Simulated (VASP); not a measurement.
# MnSb with r2SCAN + rVV10: from relaxation to properties, part 10 of 13

Aim: relax MnSb, then compute properties on the relaxed cell. The start is a cell from a database of measured crystal structures.

VASP 6.6.1, plane waves and PAW; the level of theory is named at each step.

Still holding for the runs below: The magnetic order is the lowest of the few collinear ones that converged above; longer or canted patterns were not tried. The k-mesh is coarse for a metal.

So far, moment of the cell, from the last line of the log (μB): step 2 (magnetic start: ferromagnetic) 7.32; step 8 (relaxing cell and atoms (r2SCAN + rVV10)) 7.51; step 9 (single point with fields (r2SCAN + rVV10)) 7.32; step 11 (total and projected DOS (r2SCAN + rVV10)) 7.42.

The database entry behind the starting cell differs from later determinations by our own check (a about 0.5 % long), so it need not match the best structure at ambient conditions.

## 12. Volume scan with r2SCAN + rVV10

Level of this step: r2SCAN with rVV10, spin-polarised from a ferromagnetic start; plane waves and PAW (Mn_pv, Sb) (VASP).

An equation of state needs energies on both sides of the minimum, all on one mesh and cutoff.

INCAR

```
SYSTEM = MnSb
PREC = Accurate
ENCUT = 400
EDIFF = 1E-06
NELM = 100
ISMEAR = 0
SIGMA = 0.05
LREAL = .FALSE.
ALGO = Normal
METAGGA = R2SCAN
LUSE_VDW = .TRUE.
IVDW_NL = 2
BPARAM = 11.95
CPARAM = 0.0093
LASPH = .TRUE.
NBANDS = 31
ISPIN = 2
MAGMOM = 3.799 3.799 -0.184 -0.184
LMAXMIX = 4
LORBIT = 11
LWAVE = .FALSE.
LCHARG = .FALSE.
KPAR = 8
ISIF = 2
```

POSCAR

```
MnSb
1.0
    4.0432854114      0.0000000000      0.0000000000
   -2.0216427056      3.5015878810      0.0000000000
    0.0000000000      0.0000000000      5.6783507813
Mn Sb
2 2
Direct
    0.0000000000      0.0000000000      0.0000000000
    0.0000000000      0.0000000000      0.5000000000
    0.3333333333      0.6666666667      0.2500000000
    0.6666666667      0.3333333333      0.7500000000
```

KPOINTS

```
Automatic mesh
0
Gamma
8 8 5
0 0 0
```

The projector-augmented-wave data sets are Mn_pv and Sb (PBE family, release 64).

Command:

```bash
$ mpirun -np 8 vasp_std
```

Output:

```text
[... set-up lines as in an earlier step ...]
 entering main loop
       N       E                     dE             d eps       ncg     rms          rms(c)
Total rVV10 correction in eV:      0.9747768    45.3024011
Total rVV10 correction in eV:      0.9747768    45.3024011
Total rVV10 correction in eV:      0.9747768    45.3024011
Total rVV10 correction in eV:      0.9747768    45.3024011
Total rVV10 correction in eV:      0.9747768    45.3024011
Total rVV10 correction in eV:      0.9747768    45.3024011
Total rVV10 correction in eV:      0.9747768    45.3024011
Total rVV10 correction in eV:      0.9747768    45.3024011
DAV:   1     0.241325061042E+03    0.24133E+03   -0.16781E+04  4192   0.997E+02
DAV:   2    -0.724610362027E+02   -0.31379E+03   -0.29969E+03  3945   0.319E+02
DAV:   3    -0.876311365491E+02   -0.15170E+02   -0.14923E+02  4411   0.811E+01
DAV:   4    -0.878778366615E+02   -0.24670E+00   -0.24642E+00  4070   0.104E+01
DAV:   5    -0.878843306981E+02   -0.64940E-02   -0.64939E-02  4373   0.178E+00    0.156E+01
Total rVV10 correction in eV:      0.9366335    45.3024051
Total rVV10 correction in eV:      0.9366335    45.3024051
Total rVV10 correction in eV:      0.9366335    45.3024051
Total rVV10 correction in eV:      0.9366335    45.3024051
Total rVV10 correction in eV:      0.9366335    45.3024051
Total rVV10 correction in eV:      0.9366335    45.3024051
Total rVV10 correction in eV:      0.9366335    45.3024051
Total rVV10 correction in eV:      0.9366335    45.3024051
DAV:   6    -0.823188671191E+02    0.55655E+01   -0.23501E+01  4028   0.519E+01    0.183E+01
Total rVV10 correction in eV:      0.9502386    45.3024058
Total rVV10 correction in eV:      0.9502386    45.3024058
Total rVV10 correction in eV:      0.9502386    45.3024058
Total rVV10 correction in eV:      0.9502386    45.3024058
Total rVV10 correction in eV:      0.9502386    45.3024058
Total rVV10 correction in eV:      0.9502386    45.3024058
Total rVV10 correction in eV:      0.9502386    45.3024058
Total rVV10 correction in eV:      0.9502386    45.3024058
DAV:   7    -0.807324356300E+02    0.15864E+01   -0.52122E+00  4105   0.258E+01    0.611E+00
Total rVV10 correction in eV:      0.9489408    45.3024055
Total rVV10 correction in eV:      0.9489408    45.3024055
Total rVV10 correction in eV:      0.9489408    45.3024055
Total rVV10 correction in eV:      0.9489408    45.3024055
Total rVV10 correction in eV:      0.9489408    45.3024055
Total rVV10 correction in eV:      0.9489408    45.3024055
Total rVV10 correction in eV:      0.9489408    45.3024055
Total rVV10 correction in eV:      0.9489408    45.3024055
DAV:   8    -0.809405165599E+02   -0.20808E+00   -0.35302E-01  4072   0.391E+00    0.389E+00
Total rVV10 correction in eV:      0.9477072    45.3024054
Total rVV10 correction in eV:      0.9477072    45.3024054
Total rVV10 correction in eV:      0.9477072    45.3024054
Total rVV10 correction in eV:      0.9477072    45.3024054
Total rVV10 correction in eV:      0.9477072    45.3024054
Total rVV10 correction in eV:      0.9477072    45.3024054
Total rVV10 correction in eV:      0.9477072    45.3024054
Total rVV10 correction in eV:      0.9477072    45.3024054
DAV:   9    -0.809196807055E+02    0.20836E-01   -0.17030E-01  3923   0.319E+00    0.214E+00
Total rVV10 correction in eV:      0.9479489    45.3024054
Total rVV10 correction in eV:      0.9479489    45.3024054
Total rVV10 correction in eV:      0.9479489    45.3024054
Total rVV10 correction in eV:      0.9479489    45.3024054
Total rVV10 correction in eV:      0.9479489    45.3024054
Total rVV10 correction in eV:      0.9479489    45.3024054
Total rVV10 correction in eV:      0.9479489    45.3024054
Total rVV10 correction in eV:      0.9479489    45.3024054
DAV:  10    -0.809569107188E+02   -0.37230E-01   -0.36126E-02  3965   0.155E+00    0.102E+00
Total rVV10 correction in eV:      0.9479472    45.3024054
Total rVV10 correction in eV:      0.9479472    45.3024054
Total rVV10 correction in eV:      0.9479472    45.3024054
Total rVV10 correction in eV:      0.9479472    45.3024054
Total rVV10 correction in eV:      0.9479472    45.3024054
Total rVV10 correction in eV:      0.9479472    45.3024054
Total rVV10 correction in eV:      0.9479472    45.3024054
Total rVV10 correction in eV:      0.9479472    45.3024054
DAV:  11    -0.809652324113E+02   -0.83217E-02   -0.11183E-02  4287   0.818E-01    0.209E-01
Total rVV10 correction in eV:      0.9480558    45.3024054
Total rVV10 correction in eV:      0.9480558    45.3024054
Total rVV10 correction in eV:      0.9480558    45.3024054
Total rVV10 correction in eV:      0.9480558    45.3024054
Total rVV10 correction in eV:      0.9480558    45.3024054
Total rVV10 correction in eV:      0.9480558    45.3024054
Total rVV10 correction in eV:      0.9480558    45.3024054
Total rVV10 correction in eV:      0.9480558    45.3024054
DAV:  12    -0.809655607765E+02   -0.32837E-03   -0.11996E-03  3951   0.191E-01    0.787E-02
Total rVV10 correction in eV:      0.9481728    45.3024054
Total rVV10 correction in eV:      0.9481728    45.3024054
Total rVV10 correction in eV:      0.9481728    45.3024054
Total rVV10 correction in eV:      0.9481728    45.3024054
Total rVV10 correction in eV:      0.9481728    45.3024054
Total rVV10 correction in eV:      0.9481728    45.3024054
Total rVV10 correction in eV:      0.9481728    45.3024054
Total rVV10 correction in eV:      0.9481728    45.3024054
DAV:  13    -0.809655843605E+02   -0.23584E-04   -0.10093E-04  4280   0.514E-02    0.418E-02
Total rVV10 correction in eV:      0.9482394    45.3024054
Total rVV10 correction in eV:      0.9482394    45.3024054
Total rVV10 correction in eV:      0.9482394    45.3024054
Total rVV10 correction in eV:      0.9482394    45.3024054
Total rVV10 correction in eV:      0.9482394    45.3024054
Total rVV10 correction in eV:      0.9482394    45.3024054
Total rVV10 correction in eV:      0.9482394    45.3024054
Total rVV10 correction in eV:      0.9482394    45.3024054
DAV:  14    -0.809656147594E+02   -0.30399E-04   -0.23160E-05  4021   0.332E-02    0.233E-02
Total rVV10 correction in eV:      0.9482879    45.3024054
Total rVV10 correction in eV:      0.9482879    45.3024054
Total rVV10 correction in eV:      0.9482879    45.3024054
Total rVV10 correction in eV:      0.9482879    45.3024054
Total rVV10 correction in eV:      0.9482879    45.3024054
Total rVV10 correction in eV:      0.9482879    45.3024054
Total rVV10 correction in eV:      0.9482879    45.3024054
Total rVV10 correction in eV:      0.9482879    45.3024054
DAV:  15    -0.809656129279E+02    0.18315E-05   -0.42055E-06  4084   0.119E-02    0.624E-03
Total rVV10 correction in eV:      0.9482978    45.3024054
Total rVV10 correction in eV:      0.9482978    45.3024054
Total rVV10 correction in eV:      0.9482978    45.3024054
Total rVV10 correction in eV:      0.9482978    45.3024054
Total rVV10 correction in eV:      0.9482978    45.3024054
Total rVV10 correction in eV:      0.9482978    45.3024054
Total rVV10 correction in eV:      0.9482978    45.3024054
Total rVV10 correction in eV:      0.9482978    45.3024054
DAV:  16    -0.809656137646E+02   -0.83675E-06   -0.55868E-07  2098   0.598E-03
Total rVV10 correction in eV:      0.9483081    45.3024054
Total rVV10 correction in eV:      0.9483081    45.3024054
Total rVV10 correction in eV:      0.9483081    45.3024054
Total rVV10 correction in eV:      0.9483081    45.3024054
Total rVV10 correction in eV:      0.9483081    45.3024054
Total rVV10 correction in eV:      0.9483081    45.3024054
Total rVV10 correction in eV:      0.9483081    45.3024054
Total rVV10 correction in eV:      0.9483081    45.3024054
Total rVV10 correction in eV:      0.9483045    45.3024054
Total rVV10 correction in eV:      0.9483045    45.3024054
Total rVV10 correction in eV:      0.9483045    45.3024054
Total rVV10 correction in eV:      0.9483045    45.3024054
Total rVV10 correction in eV:      0.9483045    45.3024054
Total rVV10 correction in eV:      0.9483045    45.3024054
Total rVV10 correction in eV:      0.9483045    45.3024054
Total rVV10 correction in eV:      0.9483045    45.3024054
   1 F= -.80965614E+02 E0= -.80965073E+02  d E =-.108209E-02  mag=     7.1589
```

The job ended after 2.3 min (8 MPI ranks of Intel Xeon Platinum 8175M at 2.50GHz (Skylake/Cascade Lake), shared host; peak memory 3.1 GiB).

Parts of OUTCAR (step 12):

```text
   k-points           NKPTS =     30   k-points in BZ     NKDIM =     30   number of bands    NBANDS=     31

   ENCUT  =  400.0 eV  29.40 Ry    5.42 a.u.   6.59  6.59  9.26*2*pi/ulx,y,z

   NELECT =      36.0000    total number of electrons

 E-fermi :   8.6334

 spin component 1
 k-point     1 :       0.0000    0.0000    0.0000
  band No.  band energies     occupation
    ...
     15       5.0718      1.00000
     16       5.0720      1.00000
     17       5.8526      1.00000
     18       5.8526      1.00000
     19       7.3353      1.00000
     20       9.1135      0.00000
     21       9.1136      0.00000
     22      10.9106      0.00000
     23      10.9106      0.00000
     24      11.5380      0.00000
    ...

 k-point     2 :       0.1250   -0.0000    0.0000
  band No.  band energies     occupation
    ...
     17       5.8188      1.00000
     18       5.8515      1.00000
     19       7.2901      1.00000
     20       7.7942      1.00000
     21       8.4900      0.99997
     22      10.0498      0.00000
     23      11.2789      0.00000
     24      11.4262      0.00000
     25      13.0787      0.00000
     26      14.1641      0.00000
    ...

  Total        2.1918239      2.1918239      1.5306090      0.0000000      0.0000000      0.0000000
  in kB       43.6812041     43.6812041     30.5037481      0.0000000      0.0000000      0.0000000
  external PRESSURE =      39.2887187 kB  Pullay stress =       0.0000000 kB

 POSITION                                       TOTAL-FORCE (eV/Angst)
 -----------------------------------------------------------------------------------
      0.00000      0.00000      0.00000        -0.000000      0.000000      0.000000
      0.00000      0.00000      2.83918        -0.000000      0.000000      0.000000
     -0.00000      2.33439      1.41959         0.000000     -0.000000     -0.000000
      2.02164      1.16720      4.25876        -0.000000      0.000000      0.000000
 -----------------------------------------------------------------------------------
    total drift:                               -0.000000      0.000000     -0.000000

  FREE ENERGIE OF THE ION-ELECTRON SYSTEM (eV)
  ---------------------------------------------------
  free  energy   TOTEN  =       -80.9656137646 eV

  energy  without entropy=      -80.9645316787  energy(sigma->0) =      -80.96507272

 magnetization (x)
# of ion       s       p       d       tot
------------------------------------------
    1        0.042   0.035   3.612   3.689
    2        0.042   0.035   3.612   3.689
    3        0.012  -0.188   0.006  -0.170
    4        0.012  -0.188   0.006  -0.170
--------------------------------------------------
tot          0.107  -0.305   7.235   7.038

[... 3 parts as in an earlier step ...]

[... 17 further parts left out ...]
```

The scan keeps the cell's shape and the fractional positions fixed.

This step gave:

```yaml
scf_cycles: 16
bands: 31
irreducible_k_points: 30
free_energy_toten: -80.9656 eV
energy_at_zero_smearing: -80.9651 eV
fermi_energy: 8.633 eV
pressure: 3.929 GPa
moment_of_the_cell_from_the_last_line_of_the_log: 7.159 μB
```

Spin moment in the PAW sphere by atom:

```
atom  spin moment in the PAW sphere (μB)
 Mn1                                3.69
 Mn2                                3.69
 Sb3                               -0.17
 Sb4                               -0.17
```

The pressure here is 3.93 GPa.

(Part 10 of 13 ends here.)

[Lines on the potential files, build, host, timing and source positions are cut from VASP's logs without a mark.]

[Logs are printed without paths, hosts, clocks, repeated set-up lines and the standing remarks that a program may print on its own settings, such as how far it seeks lower states.]

[Hosts, paths, dates, database ids (printed as entryN), source tags and the programs' standing remarks are cut or masked in the printed files.]

[A measured line is paired with the nearest computed mode of its activity, which favours agreement.]

[In band tables of VASP the shares of atoms and orbitals are scaled to a sum of 1 inside the atoms' spheres.]
